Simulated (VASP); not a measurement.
# ScTe (P6_3/mmc) in VASP: further runs

The runs below take ScTe through electric field gradients, with PBE.

All numbers are computed with VASP 6.6.1; they aren't measurements. Logs are shortened: lines on timing, memory, paths and dates and some standing lists are left out, and cuts for length are marked.

**1. Starting point**

Symmetry: P6_3/mmc, No. 194, hexagonal system. The conventional cell has a = 4.122 Å, b = 4.122 Å, c = 6.735 Å, α = 90.00°, β = 90.00°, γ = 120.00°. Around Sc (site symmetry -3m) lie 6 Te at 2.92 Å. Around Te (site symmetry -6m2) lie 6 Sc at 2.92 Å.

**2. Electric field gradients, PBE**

The input, INCAR:

```
SYSTEM = ScTe
PREC     = Accurate       ! precision mode
ENCUT    = 520            ! plane-wave cutoff, eV
EDIFF    = 1E-8           ! SCF threshold, eV
ISMEAR   = -1             ! smearing method
SIGMA    = 0.05           ! smearing width, eV
LREAL    = .False.        ! projectors in reciprocal space
LASPH    = .True.         ! aspherical terms in the spheres
NELM     = 100            ! most SCF steps
ALGO     = Fast           ! electronic algorithm
ISIF     = 2              ! what is computed and relaxed
LWAVE    = .False.        ! write WAVECAR
LCHARG   = .False.        ! write CHGCAR
GGA      = PE             ! functional
LEFG     = .True.       
NBANDS   = 25             ! bands
```

The input, KPOINTS:

```
Automatic mesh
0
Gamma
  10 10 6
  0 0 0
```

The input, POSCAR:

```
ScTe
1.0
    4.1220014227      0.0000000000      0.0000000000
   -2.0610007114      3.5697579465      0.0000000000
    0.0000000000      0.0000000000      6.7350000000
Sc Te
2 2
Direct
    0.0000000000      0.0000000000      0.0000000000
    0.0000000000      0.0000000000      0.5000000000
    0.3333333333      0.6666666667      0.2500000000
    0.6666666667      0.3333333333      0.7500000000
```

Potentials or basis: VASP PAW PBE potentials, release 64 (Sc_sv, Te).

Run with:

```
$ cat potpaw_PBE.64/Sc_sv/POTCAR potpaw_PBE.64/Te/POTCAR > POTCAR
$ mpirun -np 1 vasp_std > vasp.out
```

OUTCAR:

```text
SYSTEM = ScTe
   PREC = Accurate
   ENCUT = 520
   EDIFF = 1E-8
   ISMEAR = -1
   LREAL = .False.
   LASPH = .True.
   NELM = 100
   ISIF = 2
   GGA = PE

 ion  position               nearest neighbor table
   1  0.000  0.000  0.000-   3 2.92   4 2.92   4 2.92   3 2.92   4 2.92   3 2.92   2 3.37   2 3.37

   2  0.000  0.000  0.500-   3 2.92   4 2.92   4 2.92   3 2.92   4 2.92   3 2.92   1 3.37   1 3.37

   3  0.333  0.667  0.250-   1 2.92   2 2.92   1 2.92   2 2.92   1 2.92   2 2.92
   4  0.667  0.333  0.750-   1 2.92   2 2.92   1 2.92   2 2.92   1 2.92   2 2.92

  LATTYP: Found a hexagonal cell.
 ALAT       =     4.1220014227
 C/A-ratio  =     1.6339150110

  Lattice vectors:

 A1 = (   4.1220014227,   0.0000000000,   0.0000000000)
 A2 = (  -2.0610007114,   3.5697579465,   0.0000000000)
 A3 = (   0.0000000000,   0.0000000000,   6.7350000000)

Analysis of symmetry for initial positions (statically):
=====================================================================
 Subroutine PRICEL returns:
 Original cell was already a primitive cell.

 Routine SETGRP: Setting up the symmetry group for a
 hexagonal supercell.

 Subroutine GETGRP returns: Found 24 space group operations
 (whereof 12 operations were pure point group operations)
 out of a pool of 24 trial point group operations.

The static configuration has the point symmetry D_3d.
 The point group associated with its full space group is D_6h.

Analysis of symmetry for dynamics (positions and initial velocities):
=====================================================================
 Subroutine PRICEL returns:
 Original cell was already a primitive cell.

 Routine SETGRP: Setting up the symmetry group for a
 hexagonal supercell.

 Subroutine GETGRP returns: Found 24 space group operations
 (whereof 12 operations were pure point group operations)
 out of a pool of 24 trial point group operations.

The dynamic configuration has the point symmetry D_3d.
 The point group associated with its full space group is D_6h.

 Subroutine INISYM returns: Found 24 space group operations
 (whereof 12 operations are pure point group operations),
[... 136 lines left out ...]
 NGX is ok and might be reduce to    32
   NGX = 15   NGY = 15   NGZ = 25

 number of electron      34.0000009 magnetization

 Free energy of the ion-electron system (eV)
  ---------------------------------------------------
  ext. energy  EPLUGINS =         0.00000000
  ---------------------------------------------------
  free energy    TOTEN  =       -23.42595365 eV

  energy without entropy =      -23.40259621  energy(sigma->0) =      -23.41427493

 E-fermi :   7.4753     XC(G=0): -10.0914

 val. band max:        7.4696182602   @ k =   0.2000   0.0000   0.5000
 cond. band min:       7.4864649656   @ k =   0.3000   0.2000   0.5000
 fundamental gap:      0.0168467054
 Fermi energy:         7.4752609511

 k-point     1 :       0.0000    0.0000    0.0000
  band No.  band energies     occupation
      1     -42.8042      2.00000
      2     -42.7896      2.00000
      3     -21.5275      2.00000
      4     -21.5275      2.00000
      5     -21.5081      2.00000
      6     -21.5081      2.00000
[... 661 lines left out ...]
     24       9.7712      0.00000
     25      10.0729      0.00000

 [... further k-points ...]
[... 5 lines left out ...]
  --------------------------------------------------------------------------------------
  -------------------------------------------------------------------------------------
  Total        1.6426483      1.6426483      2.4508923     -0.0000000      0.0000000     -0.0000000
  in kB       26.5564893     26.5564893     39.6232696     -0.0000000      0.0000000     -0.0000000
  external PRESSURE =      30.9120827 kB  Pullay stress =       0.0000000 kB

 VOLUME and BASIS-vectors are now :
 -----------------------------------------------------------------------------
  energy-cutoff  :      520.00
  volume of cell :       99.10
      direct lattice vectors                 reciprocal lattice vectors
     4.122001423  0.000000000  0.000000000     0.242600596  0.140065519  0.000000000
    -2.061000711  3.569757946  0.000000000     0.000000000  0.280131038  0.000000000
     0.000000000  0.000000000  6.735000000     0.000000000  0.000000000  0.148478099

 POSITION                                       TOTAL-FORCE (eV/Angst)
 -----------------------------------------------------------------------------------
      0.00000      0.00000      0.00000         0.000000      0.000000      0.000000
      0.00000      0.00000      3.36750         0.000000      0.000000      0.000000
     -0.00000      2.37984      1.68375         0.000000      0.000000      0.000000
      2.06100      1.18992      5.05125        -0.000000      0.000000     -0.000000
 -----------------------------------------------------------------------------------
    total drift:                                0.000000     -0.000000      0.000000

  FREE ENERGIE OF THE ION-ELECTRON SYSTEM (eV)
  ---------------------------------------------------
  free  energy   TOTEN  =       -23.4259536535 eV

  energy  without entropy=      -23.4025962065  energy(sigma->0) =      -23.41427493

 Electric field gradients (V/A^2)
---------------------------------------------------------------------
 ion       V_xx      V_yy      V_zz      V_xy      V_xz      V_yz
---------------------------------------------------------------------
   1      14.019    14.019   -28.038    -0.001     0.000    -0.000
   2      14.019    14.019   -28.038    -0.001    -0.000     0.000
   3      -7.928    -7.928    15.856    -0.000     0.000    -0.000
   4      -7.928    -7.928    15.856    -0.000     0.000     0.000
---------------------------------------------------------------------

 Electric field gradients after diagonalization (V/A^2)
 (convention: |V_zz| > |V_xx| > |V_yy|)
----------------------------------------------------------------------
 ion       V_xx      V_yy      V_zz     asymmetry (V_yy - V_xx)/ V_zz
----------------------------------------------------------------------
   1      14.020    14.018   -28.038       0.000
   2      14.020    14.018   -28.038       0.000
   3      -7.928    -7.928    15.856       0.000
   4      -7.928    -7.928    15.856       0.000
----------------------------------------------------------------------

           NMR quadrupolar parameters

 Cq : quadrupolar parameter    Cq=e*Q*V_zz/h
 eta: asymmetry parameters     (V_yy - V_xx)/ V_zz
 Q  : nuclear electric quadrupole moment in mb (millibarn)
----------------------------------------------------------------------
 ion       Cq(MHz)       eta       Q (mb)
----------------------------------------------------------------------
   1      -0.068       0.000       1.000
   2      -0.068       0.000       1.000
   3       0.038       0.000       1.000
   4       0.038       0.000       1.000
----------------------------------------------------------------------
```

OSZICAR:

```text
N       E                     dE             d eps       ncg     rms          rms(c)
DAV:   1     0.388362355882E+03    0.38836E+03   -0.14404E+04  2808   0.129E+03
DAV:   2     0.632015849864E+01   -0.38204E+03   -0.37302E+03  3208   0.474E+02
[... 15 lines left out ...]
RMM:  18    -0.234259539826E+02   -0.44507E-06   -0.58615E-06  4253   0.905E-03    0.587E-03
RMM:  19    -0.234259536695E+02    0.31308E-06   -0.28411E-06  4053   0.830E-03    0.184E-03
RMM:  20    -0.234259536386E+02    0.30893E-07   -0.11290E-06  3831   0.359E-03    0.604E-04
RMM:  21    -0.234259536619E+02   -0.23265E-07   -0.53956E-07  3442   0.314E-03    0.247E-04
RMM:  22    -0.234259536707E+02   -0.88730E-08   -0.20651E-07  2909   0.152E-03    0.257E-04
RMM:  23    -0.234259536474E+02    0.23363E-07   -0.11048E-07  2845   0.119E-03    0.112E-04
RMM:  24    -0.234259536535E+02   -0.60909E-08   -0.49344E-08  2793   0.854E-04
   1 F= -.23425954E+02 E0= -.23414275E+02  d E =-.233574E-01
```

stdout:

```text
POSCAR found type information on POSCAR ScTe
 POSCAR found :  2 types and       4 ions
 scaLAPACK will be used
 LDA part: xc-table for (Slater+PW92), standard interpolation
 POSCAR, INCAR and KPOINTS ok, starting setup
 FFT: planning ... GRIDC
 FFT: planning ... GRID_SOFT
 FFT: planning ... GRID
 WAVECAR not read
 entering main loop
ion   1

ion   2

ion   3

ion   4
```

It took 92 s on 1 thread of Intel Xeon 6975P-C (Granite Rapids), shared host; peak memory 0.3 GiB.

Results:

| Property | Result |
| --- | --- |
| Free energy | -23.4260 eV |
| Pressure | 3.1 GPa |
| Band gap on the k mesh | none (metal or under the smearing width) |

Stress tensor (GPa, compression positive):
```
2.66 0.00 0.00
0.00 2.66 0.00
0.00 0.00 3.96
```

Levels at points of the mesh, in eV from the Fermi level:
```csv
k point,band 13,band 14,band 15,band 16,band 17,band 18,band 19,band 20,band 21,band 22
"(0.00, 0.00, 0.00)",-3.60,-1.59,-1.55,-1.55,-1.04,-0.02,-0.02,0.12,0.12,1.65
"(0.50, 0.00, 0.00)",-4.30,-4.20,-3.61,-3.19,-1.35,0.52,1.17,1.23,1.24,1.76
"(0.00, 0.00, 0.50)",-2.90,-2.90,-2.90,-2.90,0.49,0.49,0.50,0.50,0.50,0.50
"(0.50, 0.00, 0.50)",-3.60,-3.60,-3.40,-3.40,-0.38,-0.38,1.39,1.41,1.55,1.61
```

Electric field gradients, principal values (V/Å²):
```tsv
atom	Vxx	Vyy	Vzz
1 Sc	14.018	14.020	-28.038
2 Sc	14.018	14.020	-28.038
3 Te	-7.928	-7.928	15.856
4 Te	-7.928	-7.928	15.856
```

[end of part 1 of 2]
